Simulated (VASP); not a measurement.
# HfSi under strain, part 2 of 2

How does the pressure of HfSi answer to a change of volume? The bands are shown for each cell. All runs use PBEsol. Left out of this account: at least 1 further run (self-consistent run: a reference on another mesh). The start is a cell from a database of measured crystal structures.

VASP 6.6.1; PBEsol; plane waves and PAW (Hf_pv, Si).

Still holding for the runs below: Spin-orbit coupling is off here; it can split and shift levels that hold much weight on Hf by tenths of an eV or more.

So far, pressure (GPa): step 2 (bands, cell as listed) -2.56; step 3 (cell volume +4.0 %) -8.05; step 4 (cell volume +8.0 %) -12.5; step 5 (bands, sheared, principal strains -2.3, +0.4, +1.9 %) -2.26.

### Step 6. Bands, volume times 0.96

The cell is compressed evenly, with fractional positions held.

File INCAR:

```
SYSTEM = HfSi
PREC = Accurate
ENCUT = 400
EDIFF = 1E-06
NELM = 100
ISMEAR = -1
SIGMA = 0.05
LREAL = .FALSE.
ALGO = Normal
GGA = PS
NBANDS = 48
LASPH = .TRUE.
LORBIT = 11
LWAVE = .FALSE.
LCHARG = .FALSE.
KPAR = 8
```

File POSCAR:

```
HfSi
1.0
    6.7958939920      0.0000000000      0.0000000000
    0.0000000000      3.7210207777      0.0000000000
    0.0000000000      0.0000000000      5.1524102657
Hf Si
4 4
Direct
    0.1780000000      0.2500000000      0.1240000000
    0.3220000000      0.7500000000      0.6240000000
    0.6780000000      0.2500000000      0.3760000000
    0.8220000000      0.7500000000      0.8760000000
    0.0400000000      0.2500000000      0.6300000000
    0.4600000000      0.7500000000      0.1300000000
    0.5400000000      0.2500000000      0.8700000000
    0.9600000000      0.7500000000      0.3700000000
```

File KPOINTS:

```
Automatic mesh
0
Gamma
5 8 6
0 0 0
```

File KPOINTS_OPT:

```
Line mode
12
Line-mode
Reciprocal
  0.00000000   0.00000000   0.00000000 GAMMA
  0.00000000   0.50000000   0.00000000 X

  0.00000000   0.50000000   0.00000000 X
  0.00000000   0.50000000   0.50000000 S

  0.00000000   0.50000000   0.50000000 S
  0.00000000   0.00000000   0.50000000 Y

  0.00000000   0.00000000   0.50000000 Y
  0.00000000   0.00000000   0.00000000 GAMMA

  0.00000000   0.00000000   0.00000000 GAMMA
  0.50000000   0.00000000   0.00000000 Z

  0.50000000   0.00000000   0.00000000 Z
  0.50000000   0.50000000   0.00000000 U

  0.50000000   0.50000000   0.00000000 U
  0.50000000   0.50000000   0.50000000 R

  0.50000000   0.50000000   0.50000000 R
  0.50000000   0.00000000   0.50000000 T

  0.50000000   0.00000000   0.50000000 T
  0.50000000   0.00000000   0.00000000 Z

  0.00000000   0.00000000   0.50000000 Y
  0.50000000   0.00000000   0.50000000 T

  0.50000000   0.50000000   0.00000000 U
  0.00000000   0.50000000   0.00000000 X

  0.00000000   0.50000000   0.50000000 S
  0.50000000   0.50000000   0.50000000 R
```

PAW data sets: Hf_pv and Si (PBE family, release 64).

Run with:

```console
> mpirun -np 8 vasp_std
```

Run time: 38 s. Hardware: 8 MPI ranks of Intel Xeon Platinum 8488C (Sapphire Rapids), shared host; peak memory 3.5 GiB; 4.9 min of CPU time.

Numbers from this step:

| Item | Value |
| --- | --- |
| SCF cycles | 12 |
| irreducible k-points | 60 |
| symmetry operations | 8 |
| free energy (TOTEN) | -72.0610 eV |
| energy at zero smearing | -72.0530 eV |
| Fermi energy | 7.774 eV |
| pressure | 4.238 GPa |

Electronic bands along the path, in eV, zero at the Fermi level; # counts the bands kept in this run:

| point | #11 | #12 | #13 | #14 | #15 | #16 | #17 | #18 |
| --- | --- | --- | --- | --- | --- | --- | --- | --- |
| Γ | -0.83 | -0.35 | -0.34 | -0.25 | 0.27 | 0.75 | 0.95 | 1.08 |
| 0.45 of the way | -1.37 | -1.34 | -1.04 | -0.98 | 0.59 | 1.64 | 1.82 | 1.97 |
| X | -2.04 | -2.04 | -1.60 | -1.60 | 2.10 | 2.10 | 2.76 | 2.76 |
| 0.55 of the way | -1.46 | -1.46 | -1.06 | -1.06 | 0.81 | 0.81 | 2.08 | 2.08 |
| S | -0.80 | -0.80 | -0.56 | -0.56 | -0.02 | -0.02 | 0.89 | 0.89 |
| 0.55 of the way | -1.78 | -1.78 | 0.14 | 0.14 | 0.67 | 0.67 | 1.36 | 1.36 |
| Y | -1.35 | -1.35 | -0.08 | -0.08 | 0.90 | 0.90 | 0.91 | 0.91 |
| 0.45 of the way | -1.05 | -0.35 | -0.21 | -0.15 | -0.11 | 0.55 | 0.64 | 1.50 |
| Γ | -0.83 | -0.35 | -0.34 | -0.25 | 0.27 | 0.75 | 0.95 | 1.08 |
| 0.45 of the way | -0.82 | -0.75 | -0.65 | -0.02 | 0.28 | 0.47 | 0.77 | 1.14 |
| Z | -0.79 | -0.79 | -0.75 | -0.75 | 0.16 | 0.16 | 1.07 | 1.07 |
| 0.45 of the way | -1.70 | -1.70 | -0.94 | -0.94 | 1.26 | 1.26 | 1.96 | 1.96 |
| U | -1.91 | -1.91 | -1.91 | -1.91 | 3.06 | 3.06 | 3.06 | 3.06 |
| 0.55 of the way | -1.77 | -1.77 | -1.77 | -1.77 | 2.35 | 2.35 | 2.35 | 2.35 |
| R | -1.69 | -1.69 | -1.69 | -1.69 | 2.00 | 2.00 | 2.00 | 2.00 |
| 0.55 of the way | -1.51 | -1.51 | -0.71 | -0.71 | 0.88 | 0.88 | 1.07 | 1.07 |
| T | -1.37 | -1.37 | -0.63 | -0.63 | 0.54 | 0.54 | 1.32 | 1.32 |
| 0.55 of the way | -1.09 | -1.09 | -0.60 | -0.60 | 0.59 | 0.59 | 0.80 | 0.80 |
| Z | -0.79 | -0.79 | -0.75 | -0.75 | 0.16 | 0.16 | 1.07 | 1.07 |
| jump to Y | -1.35 | -1.35 | -0.08 | -0.08 | 0.90 | 0.90 | 0.91 | 0.91 |
| 0.55 of the way | -1.42 | -1.42 | -0.43 | -0.43 | 0.63 | 0.63 | 1.17 | 1.17 |
| T | -1.37 | -1.37 | -0.63 | -0.63 | 0.54 | 0.54 | 1.32 | 1.32 |
| jump to U | -1.91 | -1.91 | -1.91 | -1.91 | 3.06 | 3.06 | 3.06 | 3.06 |
| 0.45 of the way | -1.98 | -1.98 | -1.75 | -1.75 | 2.56 | 2.56 | 2.87 | 2.87 |
| X | -2.04 | -2.04 | -1.60 | -1.60 | 2.10 | 2.10 | 2.76 | 2.76 |
| jump to S | -0.80 | -0.80 | -0.56 | -0.56 | -0.02 | -0.02 | 0.89 | 0.89 |

Of the projections kept (Hf, Si), the largest for each band there, as a share of the weight inside these atoms' spheres; weight between the spheres isn't counted:

| point | #11 | #12 | #13 | #14 | #15 | #16 | #17 | #18 |
| --- | --- | --- | --- | --- | --- | --- | --- | --- |
| Γ | Hf 0.93 | Hf 0.97 | Hf 0.77 | Hf 1.00 | Hf 0.75 | Hf 0.91 | Hf 0.97 | Hf 0.90 |
| X | Hf 0.88 | Hf 0.88 | Hf 0.91 | Hf 0.91 | Hf 0.98 | Hf 0.98 | Hf 0.80 | Hf 0.80 |
| S | Hf 0.86 | Hf 0.86 | Hf 0.91 | Hf 0.91 | Hf 0.95 | Hf 0.95 | Hf 0.82 | Hf 0.82 |
| Y | Hf 0.75 | Hf 0.75 | Hf 0.83 | Hf 0.83 | Hf 0.70 | Hf 0.70 | Hf 0.96 | Hf 0.96 |
| Γ | Hf 0.93 | Hf 0.97 | Hf 0.77 | Hf 1.00 | Hf 0.75 | Hf 0.91 | Hf 0.97 | Hf 0.90 |
| Z | Hf 0.87 | Hf 0.87 | Hf 0.88 | Hf 0.88 | Hf 0.73 | Hf 0.73 | Hf 0.95 | Hf 0.95 |

Force by atom:

| atom | x (eV/Å) | y (eV/Å) | z (eV/Å) | size |
| --- | --- | --- | --- | --- |
| Hf1 | -0.359 | 0.000 | -0.040 | 0.361 |
| Hf2 | 0.359 | 0.000 | -0.040 | 0.361 |
| Hf3 | -0.359 | 0.000 | 0.040 | 0.361 |
| Hf4 | 0.359 | 0.000 | 0.040 | 0.361 |
| Si5 | 0.232 | 0.000 | 0.883 | 0.913 |
| Si6 | -0.232 | 0.000 | 0.883 | 0.913 |
| Si7 | 0.232 | 0.000 | -0.883 | 0.913 |
| Si8 | -0.232 | 0.000 | -0.883 | 0.913 |

 The pressure is 4.24 GPa.

Between step 2 and this run (cell volume -4.0 %) the value for the pressure moves from -2.56 GPa to 4.24 GPa.

### Step 7. Bands, volume times 0.92

The cell is scaled evenly once more. A prediction first. A least-squares parabola for the 4 pressures of evenly scaled cells so far, P = -2.54 -153.2 t +310 t² GPa with t = ln(V/V₁) and V₁ the volume at scale 1, gives 12.39 GPa at t = -0.0834.

INCAR is that of step 6.

POSCAR, as its differences from that of step 6:

```diff
@@ -2,5 +2,5 @@
 1.0
-    6.7958939920      0.0000000000      0.0000000000
-    0.0000000000      3.7210207777      0.0000000000
-    0.0000000000      0.0000000000      5.1524102657
+    6.7001644238      0.0000000000      0.0000000000
+    0.0000000000      3.6686050525      0.0000000000
+    0.0000000000      0.0000000000      5.0798314393
 Hf Si
```

KPOINTS is that of step 6.

KPOINTS_OPT is that of step 6.

Run with:

```console
> mpirun -np 8 vasp_std
```

Elapsed: 39 s, on 8 MPI ranks; peak memory 3.4 GiB; 5 min of CPU time.

This step gave:

| Property | Result |
| --- | --- |
| free energy (TOTEN) | -71.7769 eV |
| energy at zero smearing | -71.7692 eV |
| Fermi energy | 8.152 eV |
| pressure | 12.63 GPa |

The electronic bands at the labelled points (eV, zero at the Fermi level; # counts the bands kept in this run):

| point | #11 | #12 | #13 | #14 | #15 | #16 | #17 | #18 |
| --- | --- | --- | --- | --- | --- | --- | --- | --- |
| Γ | -0.88 | -0.39 | -0.34 | -0.29 | 0.30 | 0.79 | 0.97 | 1.11 |
| 0.55 of the way | -1.75 | -1.57 | -1.19 | -1.11 | 0.87 | 1.94 | 2.21 | 2.33 |
| X | -2.10 | -2.10 | -1.60 | -1.60 | 2.22 | 2.22 | 2.92 | 2.92 |
| 0.45 of the way | -1.58 | -1.58 | -1.31 | -1.31 | 1.18 | 1.18 | 2.34 | 2.34 |
| S | -0.83 | -0.83 | -0.60 | -0.60 | -0.04 | -0.04 | 0.92 | 0.92 |
| 0.45 of the way | -1.73 | -1.73 | -0.06 | -0.06 | 0.63 | 0.63 | 1.59 | 1.59 |
| Y | -1.40 | -1.40 | -0.06 | -0.06 | 0.94 | 0.94 | 0.97 | 0.97 |
| 0.45 of the way | -1.13 | -0.36 | -0.23 | -0.16 | -0.08 | 0.57 | 0.76 | 1.56 |
| Γ | -0.88 | -0.39 | -0.34 | -0.29 | 0.30 | 0.79 | 0.97 | 1.11 |
| 0.55 of the way | -0.93 | -0.84 | -0.65 | -0.15 | 0.24 | 0.66 | 0.74 | 1.06 |
| Z | -0.83 | -0.83 | -0.79 | -0.79 | 0.21 | 0.21 | 1.12 | 1.12 |
| 0.45 of the way | -1.75 | -1.75 | -0.99 | -0.99 | 1.32 | 1.32 | 2.05 | 2.05 |
| U | -1.95 | -1.95 | -1.95 | -1.95 | 3.23 | 3.23 | 3.23 | 3.23 |
| 0.45 of the way | -1.87 | -1.87 | -1.87 | -1.87 | 2.63 | 2.63 | 2.63 | 2.63 |
| R | -1.75 | -1.75 | -1.75 | -1.75 | 2.08 | 2.08 | 2.08 | 2.08 |
| 0.45 of the way | -1.77 | -1.77 | -0.91 | -0.91 | 1.15 | 1.15 | 1.21 | 1.21 |
| T | -1.41 | -1.41 | -0.66 | -0.66 | 0.59 | 0.59 | 1.37 | 1.37 |
| 0.45 of the way | -1.17 | -1.17 | -0.60 | -0.60 | 0.68 | 0.68 | 0.86 | 0.86 |
| Z | -0.83 | -0.83 | -0.79 | -0.79 | 0.21 | 0.21 | 1.12 | 1.12 |
| jump to Y | -1.40 | -1.40 | -0.06 | -0.06 | 0.94 | 0.94 | 0.97 | 0.97 |
| 0.45 of the way | -1.46 | -1.46 | -0.36 | -0.36 | 0.72 | 0.72 | 1.17 | 1.17 |
| T | -1.41 | -1.41 | -0.66 | -0.66 | 0.59 | 0.59 | 1.37 | 1.37 |
| jump to U | -1.95 | -1.95 | -1.95 | -1.95 | 3.23 | 3.23 | 3.23 | 3.23 |
| 0.55 of the way | -2.06 | -2.06 | -1.73 | -1.73 | 2.58 | 2.58 | 2.98 | 2.98 |
| X | -2.10 | -2.10 | -1.60 | -1.60 | 2.22 | 2.22 | 2.92 | 2.92 |
| jump to S | -0.83 | -0.83 | -0.60 | -0.60 | -0.04 | -0.04 | 0.92 | 0.92 |

Of the projections kept (Hf, Si), the largest for each band there, as a share of the weight inside these atoms' spheres; weight between the spheres isn't counted:

| point | #11 | #12 | #13 | #14 | #15 | #16 | #17 | #18 |
| --- | --- | --- | --- | --- | --- | --- | --- | --- |
| Γ | Hf 0.93 | Hf 0.97 | Hf 0.76 | Hf 1.00 | Hf 0.78 | Hf 0.91 | Hf 0.96 | Hf 0.89 |
| X | Hf 0.88 | Hf 0.88 | Hf 0.91 | Hf 0.91 | Hf 0.98 | Hf 0.98 | Hf 0.81 | Hf 0.81 |
| S | Hf 0.86 | Hf 0.86 | Hf 0.91 | Hf 0.91 | Hf 0.94 | Hf 0.94 | Hf 0.81 | Hf 0.81 |
| Y | Hf 0.76 | Hf 0.76 | Hf 0.84 | Hf 0.84 | Hf 0.96 | Hf 0.96 | Hf 0.73 | Hf 0.73 |
| Γ | Hf 0.93 | Hf 0.97 | Hf 0.76 | Hf 1.00 | Hf 0.78 | Hf 0.91 | Hf 0.96 | Hf 0.89 |
| Z | Hf 0.87 | Hf 0.87 | Hf 0.88 | Hf 0.88 | Hf 0.73 | Hf 0.73 | Hf 0.94 | Hf 0.94 |

Force by atom:

| atom | x (eV/Å) | y (eV/Å) | z (eV/Å) | size |
| --- | --- | --- | --- | --- |
| Hf1 | -0.43 | 0.00 | -0.06 | 0.43 |
| Hf2 | 0.43 | 0.00 | -0.06 | 0.43 |
| Hf3 | -0.43 | 0.00 | 0.06 | 0.43 |
| Hf4 | 0.43 | 0.00 | 0.06 | 0.43 |
| Si5 | 0.24 | 0.00 | 0.97 | 1.00 |
| Si6 | -0.24 | 0.00 | 0.97 | 1.00 |
| Si7 | 0.24 | 0.00 | -0.97 | 1.00 |
| Si8 | -0.24 | 0.00 | -0.97 | 1.00 |

 The pressure is 12.63 GPa. The parabola predicted 12.39 GPa, -0.24 GPa off.

### Step 8. Bands, atoms displaced by up to 0.14 Å

In the first cell the atoms are moved off their sites at random; since the same shifts repeat in every cell, this is a frozen displacement of whole sublattices.

INCAR is that of step 7.

File POSCAR:

```
HfSi
1.0
    6.8890000000      0.0000000000      0.0000000000
    0.0000000000      3.7720000000      0.0000000000
    0.0000000000      0.0000000000      5.2230000000
Hf Si
4 4
Direct
    0.1853630000      0.2467430000      0.1439270000
    0.3356620000      0.7568630000      0.6054380000
    0.6895630000      0.2480110000      0.3678970000
    0.8388110000      0.7453300000      0.8699390000
    0.0283920000      0.2548270000      0.6167900000
    0.4559850000      0.7497280000      0.1286680000
    0.5393380000      0.2733010000      0.8805720000
    0.9692640000      0.7623940000      0.3713390000
```

KPOINTS is that of step 7.

KPOINTS_OPT is that of step 7.

Run with:

```console
> mpirun -np 8 vasp_std
```

The job ended after 70 s (8 MPI ranks; peak memory 5.9 GiB; 9.2 min of CPU time).

Numbers from this step:

```
SCF cycles              : 14
irreducible k-points    : 122
symmetry operations     : 1
free energy (TOTEN)     : -71.4322 eV
energy at zero smearing : -71.4216 eV
Fermi energy            : 7.426 eV
pressure                : -0.6010 GPa
```

The electronic bands at the labelled points (eV, zero at the Fermi level; # counts the bands kept in this run):

| point | #11 | #12 | #13 | #14 | #15 | #16 | #17 | #18 |
| --- | --- | --- | --- | --- | --- | --- | --- | --- |
| Γ | -0.81 | -0.55 | -0.20 | -0.04 | 0.08 | 0.58 | 0.77 | 1.07 |
| 0.45 of the way | -1.42 | -1.19 | -1.01 | -0.83 | 0.46 | 1.46 | 1.64 | 1.90 |
| X | -2.11 | -1.83 | -1.54 | -1.44 | 1.95 | 2.04 | 2.29 | 2.81 |
| 0.45 of the way | -1.52 | -1.38 | -1.27 | -1.14 | 1.05 | 1.26 | 1.91 | 2.12 |
| S | -0.81 | -0.60 | -0.45 | -0.38 | -0.04 | 0.07 | 0.40 | 0.99 |
| 0.45 of the way | -1.61 | -1.44 | -0.17 | 0.16 | 0.37 | 0.82 | 1.32 | 1.54 |
| Y | -1.39 | -1.18 | -0.12 | 0.01 | 0.64 | 0.73 | 0.79 | 1.03 |
| 0.55 of the way | -0.81 | -0.43 | -0.34 | -0.26 | 0.02 | 0.45 | 0.64 | 1.34 |
| Γ | -0.81 | -0.55 | -0.20 | -0.04 | 0.08 | 0.58 | 0.77 | 1.07 |
| 0.55 of the way | -0.87 | -0.78 | -0.57 | -0.23 | 0.01 | 0.65 | 0.73 | 1.02 |
| Z | -0.89 | -0.88 | -0.77 | -0.62 | 0.06 | 0.15 | 0.92 | 1.24 |
| 0.55 of the way | -1.79 | -1.73 | -1.08 | -1.04 | 1.32 | 1.46 | 2.05 | 2.26 |
| U | -1.91 | -1.80 | -1.77 | -1.70 | 2.64 | 2.74 | 2.84 | 2.94 |
| 0.45 of the way | -1.81 | -1.71 | -1.65 | -1.56 | 2.10 | 2.34 | 2.45 | 2.62 |
| R | -1.70 | -1.60 | -1.44 | -1.39 | 1.54 | 1.86 | 2.00 | 2.22 |
| 0.45 of the way | -1.71 | -1.55 | -0.94 | -0.59 | 0.72 | 1.02 | 1.13 | 1.41 |
| T | -1.67 | -1.27 | -0.59 | -0.46 | 0.26 | 0.68 | 0.95 | 1.43 |
| 0.45 of the way | -1.47 | -1.11 | -0.56 | -0.39 | 0.40 | 0.60 | 0.85 | 0.92 |
| Z | -0.89 | -0.88 | -0.77 | -0.62 | 0.06 | 0.15 | 0.92 | 1.24 |
| jump to Y | -1.39 | -1.18 | -0.12 | 0.01 | 0.64 | 0.73 | 0.79 | 1.03 |
| 0.55 of the way | -1.59 | -1.30 | -0.42 | -0.29 | 0.39 | 0.70 | 0.84 | 1.28 |
| T | -1.67 | -1.27 | -0.59 | -0.46 | 0.26 | 0.68 | 0.95 | 1.43 |
| jump to U | -1.91 | -1.80 | -1.77 | -1.70 | 2.64 | 2.74 | 2.84 | 2.94 |
| 0.55 of the way | -2.02 | -1.80 | -1.64 | -1.55 | 2.22 | 2.34 | 2.47 | 2.75 |
| X | -2.11 | -1.83 | -1.54 | -1.44 | 1.95 | 2.04 | 2.29 | 2.81 |
| jump to S | -0.81 | -0.60 | -0.45 | -0.38 | -0.04 | 0.07 | 0.40 | 0.99 |

Of the projections kept (Hf, Si), the largest for each band there, as a share of the weight inside these atoms' spheres; weight between the spheres isn't counted:

| point | #11 | #12 | #13 | #14 | #15 | #16 | #17 | #18 |
| --- | --- | --- | --- | --- | --- | --- | --- | --- |
| Γ | Hf 0.93 | Hf 0.85 | Hf 0.97 | Hf 0.86 | Hf 0.83 | Hf 0.90 | Hf 0.92 | Hf 0.92 |
| X | Hf 0.87 | Hf 0.90 | Hf 0.92 | Hf 0.92 | Hf 0.97 | Hf 0.89 | Hf 0.87 | Hf 0.87 |
| S | Hf 0.90 | Hf 0.92 | Hf 0.88 | Hf 0.89 | Hf 0.93 | Hf 0.97 | Hf 0.80 | Hf 0.84 |
| Y | Hf 0.77 | Hf 0.75 | Hf 0.84 | Hf 0.87 | Hf 0.93 | Hf 0.72 | Hf 0.67 | Hf 0.91 |
| Γ | Hf 0.93 | Hf 0.85 | Hf 0.97 | Hf 0.86 | Hf 0.83 | Hf 0.90 | Hf 0.92 | Hf 0.92 |
| Z | Hf 0.85 | Hf 0.85 | Hf 0.90 | Hf 0.88 | Hf 0.66 | Hf 0.76 | Hf 0.96 | Hf 0.94 |

Force by atom:

| atom | x (eV/Å) | y (eV/Å) | z (eV/Å) | size |
| --- | --- | --- | --- | --- |
| Hf1 | -0.48 | 0.37 | -1.59 | 1.70 |
| Hf2 | -0.48 | 0.09 | 1.26 | 1.35 |
| Hf3 | -1.09 | 0.29 | 0.16 | 1.14 |
| Hf4 | -0.90 | 0.51 | 0.80 | 1.31 |
| Si5 | 1.94 | 0.08 | 1.79 | 2.64 |
| Si6 | 0.72 | 0.54 | 0.50 | 1.03 |
| Si7 | 0.79 | -1.14 | -1.71 | 2.21 |
| Si8 | -0.51 | -0.75 | -1.21 | 1.51 |

 The pressure is -0.60 GPa, and the symmetry operations fall from 8 to 1.

### Step 9. The runs together

| cell | mesh | pressure (GPa) | gap (eV) |
| --- | --- | --- | --- |
| cell as listed | 5×8×6 | -2.56 | none |
| volume times 1.04 | 5×8×6 | -8.05 | none |
| volume times 1.08 | 5×8×6 | -12.50 | none |
| sheared, principal strains -2.3, +0.4, +1.9 % | 5×8×6 | -2.26 | none |
| volume times 0.96 | 5×8×6 | 4.24 | none |
| volume times 0.92 | 5×8×6 | 12.63 | none |
| atoms displaced by up to 0.14 Å | 5×8×6 | -0.60 | none |

### Step 10. Summary of results

| Property | Result |
| --- | --- |
| pressure, cell as listed | -2.56 GPa |
| pressure, volume times 1.04 | -8.05 GPa |
| pressure, volume times 1.08 | -12.5 GPa |
| pressure, sheared, principal strains -2.3, +0.4, +1.9 % | -2.26 GPa |
| pressure, volume times 0.96 | 4.24 GPa |
| pressure, volume times 0.92 | 12.6 GPa |
| pressure, atoms displaced by up to 0.14 Å | -0.601 GPa |
| bulk modulus at the listed volume, shape and positions held | 154 GPa |

The slope of pressure against ln V at the listed volume gives a bulk modulus of 154 GPa at fixed shape and positions, above that of a cell free to relax. The atoms were not relaxed in the changed cells. Spin-orbit coupling is left out, and with elements this heavy it would split and shift bands near the Fermi level.

[Lines on the potential files, build, host, timing and source positions are cut from VASP's logs without a mark.]

[Logs are printed without paths, hosts, clocks, repeated set-up lines and the standing remarks that a program may print on its own settings, such as how far it seeks lower states.]

[Hosts, paths, dates, database ids (printed as entryN), source tags and the programs' standing remarks are cut or masked in the printed files.]

[A measured line is paired with the nearest computed mode of its activity, which favours agreement.]

[In band tables of VASP the shares of atoms and orbitals are scaled to a sum of 1 inside the atoms' spheres.]
